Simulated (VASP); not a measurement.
# LuBi (Fm-3m) in VASP: a series of runs

LuBi is run at these levels: PBEsol; tasks: single point.

All numbers are computed with VASP 6.6.1; they aren't measurements. Logs are shortened: lines on timing, memory, paths and dates and some standing lists are left out, and cuts for length are marked.

### Step 1. The cell of the first run

Symmetry: Fm-3m, No. 225, cubic system. The conventional cell has a = 6.108 Å, b = 6.108 Å, c = 6.108 Å, α = 90.00°, β = 90.00°, γ = 90.00°. Lu (site symmetry m-3m) has 6 Bi at 3.05 Å within 4.0 Å. Bi (site symmetry m-3m) has 6 Lu at 3.05 Å within 4.0 Å.

### Step 2. Single point, PBEsol

Input file INCAR:

```
SYSTEM = LuBi
PREC     = Accurate       ! precision mode
ENCUT    = 600            ! plane-wave cutoff, eV
EDIFF    = 1E-6           ! SCF threshold, eV
ISMEAR   = 1              ! smearing method
SIGMA    = 0.05           ! smearing width, eV
LREAL    = .False.        ! projectors in reciprocal space
LASPH    = .True.         ! aspherical terms in the spheres
NELM     = 120            ! most SCF steps
ALGO     = Normal         ! electronic algorithm
ISIF     = 2              ! what is computed and relaxed
LWAVE    = .False.        ! write WAVECAR
LCHARG   = .False.        ! write CHGCAR
GGA      = PS             ! functional
NBANDS   = 27             ! bands
GGA_COMPAT= .False.
```

Input file KPOINTS:

```
Automatic mesh
0
Gamma
  6 6 6
  0 0 0
```

Input file POSCAR:

```
LuBi
1.0
    0.0000000000      3.0540508438      3.0540508438
    3.0540508438      0.0000000000      3.0540508438
    3.0540508438      3.0540508438      0.0000000000
Lu Bi
1 1
Direct
    0.5000000000      0.5000000000      0.5000000000
    0.0000000000      0.0000000000      0.0000000000
```

Potentials or basis: VASP PAW PBE potentials, release 64 (Lu, Bi_d).

Started as:

```console
cat potpaw_PBE.64/Lu/POTCAR potpaw_PBE.64/Bi_d/POTCAR > POTCAR
mpirun -np 1 vasp_std > vasp.out
```

OUTCAR:

```text
SYSTEM = LuBi
   PREC = Accurate
   ENCUT = 600
   EDIFF = 1E-6
   ISMEAR = 1
   LREAL = .False.
   LASPH = .True.
   NELM = 120
   ISIF = 2
   GGA = PS

 ion  position               nearest neighbor table
   1  0.500  0.500  0.500-   2 3.05   2 3.05   2 3.05   2 3.05   2 3.05   2 3.05
   2  0.000  0.000  0.000-   1 3.05   1 3.05   1 3.05   1 3.05   1 3.05   1 3.05

  LATTYP: Found a face centered cubic cell.
 ALAT       =     6.1081016876

  Lattice vectors:

 A1 = (   0.0000000000,   3.0540508438,   3.0540508438)
 A2 = (   3.0540508438,   0.0000000000,   3.0540508438)
 A3 = (   3.0540508438,   3.0540508438,   0.0000000000)

Analysis of symmetry for initial positions (statically):
=====================================================================
 Subroutine PRICEL returns:
 Original cell was already a primitive cell.

 Routine SETGRP: Setting up the symmetry group for a
 face centered cubic supercell.

 Subroutine GETGRP returns: Found 48 space group operations
 (whereof 48 operations were pure point group operations)
 out of a pool of 48 trial point group operations.

The static configuration has the point symmetry O_h .

Analysis of symmetry for dynamics (positions and initial velocities):
=====================================================================
 Subroutine PRICEL returns:
 Original cell was already a primitive cell.

 Routine SETGRP: Setting up the symmetry group for a
 face centered cubic supercell.

 Subroutine GETGRP returns: Found 48 space group operations
 (whereof 48 operations were pure point group operations)
 out of a pool of 48 trial point group operations.

The dynamic configuration has the point symmetry O_h .

 Subroutine INISYM returns: Found 48 space group operations
 (whereof 48 operations are pure point group operations),
 and found     1 'primitive' translations

----------------------------------------------------------------------------------------

                                     Primitive cell

  volume of cell :      56.9716

  direct lattice vectors                    reciprocal lattice vectors
     0.000000000  3.054050844  3.054050844    -0.163716986  0.163716986  0.163716986
     3.054050844  0.000000000  3.054050844     0.163716986 -0.163716986  0.163716986
     3.054050844  3.054050844  0.000000000     0.163716986  0.163716986 -0.163716986

  length of vectors
     4.319080123  4.319080123  4.319080123     0.283566138  0.283566138  0.283566138

[... 68 lines left out ...]
   LASPH  =      T    aspherical Exc in radial PAW
   ENCUT  =  600.0 eV  44.10 Ry    6.64 a.u.   8.63  8.63  8.63*2*pi/ulx,y,z
   NELM   =    120;   NELMIN=  2; NELMDL= -5     # of ELM steps
   EDIFF  = 0.1E-05   stopping-criterion for ELM
   LREAL  =      F    real-space projection
   EDIFFG = 0.1E-04   stopping-criterion for IOM
   NSW    =      0    number of steps for IOM
   IBRION =     -1    ionic relax: 0-MD 1-quasi-New 2-CG
   NFREE  =      0    steps in history (QN), initial steepest desc. (CG)
   ISIF   =      2    stress and relaxation
   ISYM   =      2    0-nonsym 1-usesym 2-fastsym
   POTIM  = 0.5000    time-step for ionic-motion
   TEBEG  =    0.0;   TEEND  =   0.0 temperature during run
   PSTRESS=    0.0 pullay stress
   NELECT =      40.0000    total number of electrons
   NUPDOWN=      -1.0000    fix difference up-down
   EMIN   =  10.00;   EMAX   =-10.00  energy-range for DOS
   EFERMI =   0.00;   METHOD = LEGACY
   ISMEAR =     1;   SIGMA  =   0.05  broadening in eV -4-tet -1-fermi 0-gaus
   EFERMI_NEDOS =   21; number of points for ismear=-14 and -15
   IALGO  =     38    algorithm
   IMIX   =      4    mixing-type and parameters
     AMIX     =   0.40;   BMIX     =  1.00
     AMIX_MAG =   1.60;   BMIX_MAG =  1.00
  volume/ion in A,a.u.               =      28.49       192.23
  Fermi-wavevector in a.u.,A,eV,Ry     =   1.455041  2.749629 28.805497  2.117144
  Thomas-Fermi vector in A             =   2.572122
   LORBIT       =      0    0 simple, 1 ext, 2 COOP (PROOUT), +10 PAW based schemes
   GGA     = PS    functional components
   LHFCALC =     F    Hartree Fock is set to
   AEXX    =    0.0000 exact exchange contribution
   IVDW    =     0    specifies the selected vdW correction
   LEPSILON=     F    determine dielectric tensor
   LRPA    =     F    only Hartree local field effects (RPA)
 non-spin polarized calculation
 Methfessel and Paxton  Order N= 1 SIGMA  =   0.05
  energy-cutoff  :      600.00
  volume of cell :       56.97
 maximum number of plane-waves:      1932
 NGX is ok and might be reduce to    36
   NGX = 17   NGY = 17   NGZ = 17

 number of electron      39.9999998 magnetization

 Free energy of the ion-electron system (eV)
  ---------------------------------------------------
  ext. energy  EPLUGINS =         0.00000000
  ---------------------------------------------------
  free energy    TOTEN  =       -10.75819106 eV

  energy without entropy =      -10.75763887  energy(sigma->0) =      -10.75800700

 E-fermi :   5.1599     XC(G=0): -10.7480

 val. band max:        5.1338887470   @ k =   0.1667   0.1667   0.0000
 cond. band min:       5.1762078069   @ k =   0.3333   0.3333   0.0000
 fundamental gap:      0.0423190599
 Fermi energy:         5.1598544149

 k-point     1 :       0.0000    0.0000    0.0000
  band No.  band energies     occupation
      1     -51.3829      2.00000
      2     -22.0378      2.00000
      3     -22.0378      2.00000
      4     -22.0378      2.00000
      5     -16.7214      2.00000
      6     -16.7214      2.00000
[... 469 lines left out ...]
     26      11.0128      0.00000
     27      14.8094      0.00000

------------------------ aborting loop because EDIFF is reached ----------------------------------------

  FORCE on cell =-STRESS in cart. coord.  units (eV):
  Direction    XX          YY          ZZ          XY          YZ          ZX
  --------------------------------------------------------------------------------------
  -------------------------------------------------------------------------------------
  Total        0.3283643      0.3283643      0.3283643      0.0000000      0.0000000     -0.0000000
  in kB        9.2343793      9.2343793      9.2343793      0.0000000      0.0000000     -0.0000000
  external PRESSURE =       9.2343793 kB  Pullay stress =       0.0000000 kB

 VOLUME and BASIS-vectors are now :
 -----------------------------------------------------------------------------
  energy-cutoff  :      600.00
  volume of cell :       56.97
      direct lattice vectors                 reciprocal lattice vectors
     0.000000000  3.054050844  3.054050844    -0.163716986  0.163716986  0.163716986
     3.054050844  0.000000000  3.054050844     0.163716986 -0.163716986  0.163716986
     3.054050844  3.054050844  0.000000000     0.163716986  0.163716986 -0.163716986

 POSITION                                       TOTAL-FORCE (eV/Angst)
 -----------------------------------------------------------------------------------
      3.05405      3.05405      3.05405        -0.000000      0.000000     -0.000000
      0.00000      0.00000      0.00000         0.000000     -0.000000      0.000000
 -----------------------------------------------------------------------------------
    total drift:                                0.000000      0.000000      0.000000

  FREE ENERGIE OF THE ION-ELECTRON SYSTEM (eV)
  ---------------------------------------------------
  free  energy   TOTEN  =       -10.7581910596 eV

  energy  without entropy=      -10.7576388710  energy(sigma->0) =      -10.75800700
```

OSZICAR:

```text
N       E                     dE             d eps       ncg     rms          rms(c)
DAV:   1     0.314755851191E+03    0.31476E+03   -0.19068E+04  1097   0.483E+03
DAV:   2     0.258893968469E+02   -0.28887E+03   -0.28263E+03   899   0.625E+02
DAV:   3    -0.792867708890E+01   -0.33818E+02   -0.33475E+02  1011   0.156E+02
DAV:   4    -0.109122287455E+02   -0.29836E+01   -0.29507E+01  1548   0.343E+01
DAV:   5    -0.110069841082E+02   -0.94755E-01   -0.94791E-01  1123   0.494E+00    0.558E+00
DAV:   6    -0.108029053373E+02    0.20408E+00   -0.48041E-01  1431   0.137E+01    0.282E+00
DAV:   7    -0.107590819600E+02    0.43823E-01   -0.21096E-01  1394   0.331E+00    0.534E-01
DAV:   8    -0.107579051066E+02    0.11769E-02   -0.19059E-02  1361   0.173E+00    0.166E-01
DAV:   9    -0.107580953889E+02   -0.19028E-03   -0.85801E-04  1255   0.306E-01    0.765E-02
DAV:  10    -0.107581933692E+02   -0.97980E-04   -0.29120E-04  1412   0.133E-01    0.195E-02
DAV:  11    -0.107581951066E+02   -0.17374E-05   -0.12148E-05  1209   0.231E-02    0.226E-02
DAV:  12    -0.107581915335E+02    0.35731E-05   -0.66302E-06  1065   0.227E-02    0.119E-02
DAV:  13    -0.107581910596E+02    0.47394E-06   -0.21055E-06  1019   0.125E-02
   1 F= -.10758191E+02 E0= -.10758007E+02  d E =-.552189E-03
```

stdout:

```text
POSCAR found type information on POSCAR LuBi
 POSCAR found :  2 types and       2 ions
 scaLAPACK will be used
 -----------------------------------------------------------------------------
|                                                                             |
|                                                                             |
|     You enforced a specific xc type in the INCAR file but a different       |
|     I HOPE YOU KNOW WHAT YOU ARE DOING!                                     |
|                                                                             |
 -----------------------------------------------------------------------------

 LDA part: xc-table for (Slater+PW92), standard interpolation
 POSCAR, INCAR and KPOINTS ok, starting setup
 FFT: planning ... GRIDC
 FFT: planning ... GRID_SOFT
 FFT: planning ... GRID
 WAVECAR not read
 entering main loop
```

Run time: 48 s. Hardware: 1 thread of Intel Xeon (Emerald Rapids), shared host; peak memory 0.22 GiB.

What came out:

* Free energy: -10.7582 eV
* Pressure: 0.9 GPa
* Band gap on the k mesh: zero (bands 20 and 21 overlap by 1.52 eV)

Caveat: the PAW data sets were made with another functional, which shifts forces and pressure a little; spin-orbit coupling is left out, which moves the levels of the heavy elements.

### Step 3. Single point, PBEsol

This run uses another cell than the first one, of 28.92 Å³/atom.

Input file INCAR:

```
PREC = Accurate ; ENCUT = 600
EDIFF = 1E-6 ; ISMEAR = 1
SIGMA = 0.05 ; LREAL = F
LASPH = T ; NELM = 120
ALGO = Normal ; ISIF = 2
LWAVE = F ; LCHARG = F
GGA = PS ; NBANDS = 27
GGA_COMPAT = F
```

Input file KPOINTS:

```
regular mesh
0
Gamma
  6 6 6
```

Input file POSCAR:

```
LuBi
1.0
    0.0000000000      3.0694756047      3.0694756047
    3.0694756047      0.0000000000      3.0694756047
    3.0694756047      3.0694756047      0.0000000000
Lu Bi
1 1
Direct
    0.5000000000      0.5000000000      0.5000000000
    0.0000000000      0.0000000000      0.0000000000
```

Potentials or basis: VASP PAW PBE potentials, release 64 (Lu, Bi_d).

Started as:

```console
cat potpaw_PBE.64/Lu/POTCAR potpaw_PBE.64/Bi_d/POTCAR > POTCAR
mpirun -np 1 vasp_std > vasp.out
```

Run time: 29 s. Hardware: 1 thread of Intel Xeon 8481C, shared host; peak memory 0.23 GiB.

Results (log left out):

```yaml
Free_energy: -10.7614 eV
Pressure: 0.1 GPa
Band_gap_on_the_k_mesh: zero (bands 20 and 21 overlap by 1.46 eV)
```

Levels at points of the mesh, in eV from the Fermi level:
| k point | band 16 | band 17 | band 18 | band 19 | band 20 | band 21 | band 22 | band 23 | band 24 | band 25 |
| --- | --- | --- | --- | --- | --- | --- | --- | --- | --- | --- |
| (0.00, 0.00, 0.00) | -5.26 | -5.26 | 1.19 | 1.19 | 1.19 | 1.36 | 1.36 | 1.36 | 2.22 | 2.22 |
| (0.50, 0.00, 0.00) | -5.25 | -5.24 | -4.80 | -1.65 | -1.65 | 2.93 | 3.10 | 3.10 | 3.20 | 6.29 |
| (0.50, 0.50, 0.00) | -5.26 | -5.26 | -3.23 | -0.71 | -0.71 | -0.27 | 1.68 | 3.08 | 3.88 | 3.88 |

Caveat: the PAW data sets were made with another functional, which shifts forces and pressure a little; spin-orbit coupling is left out, which moves the levels of the heavy elements.

The gap in the log of VASP goes by the Fermi energy; the results here count the filled bands.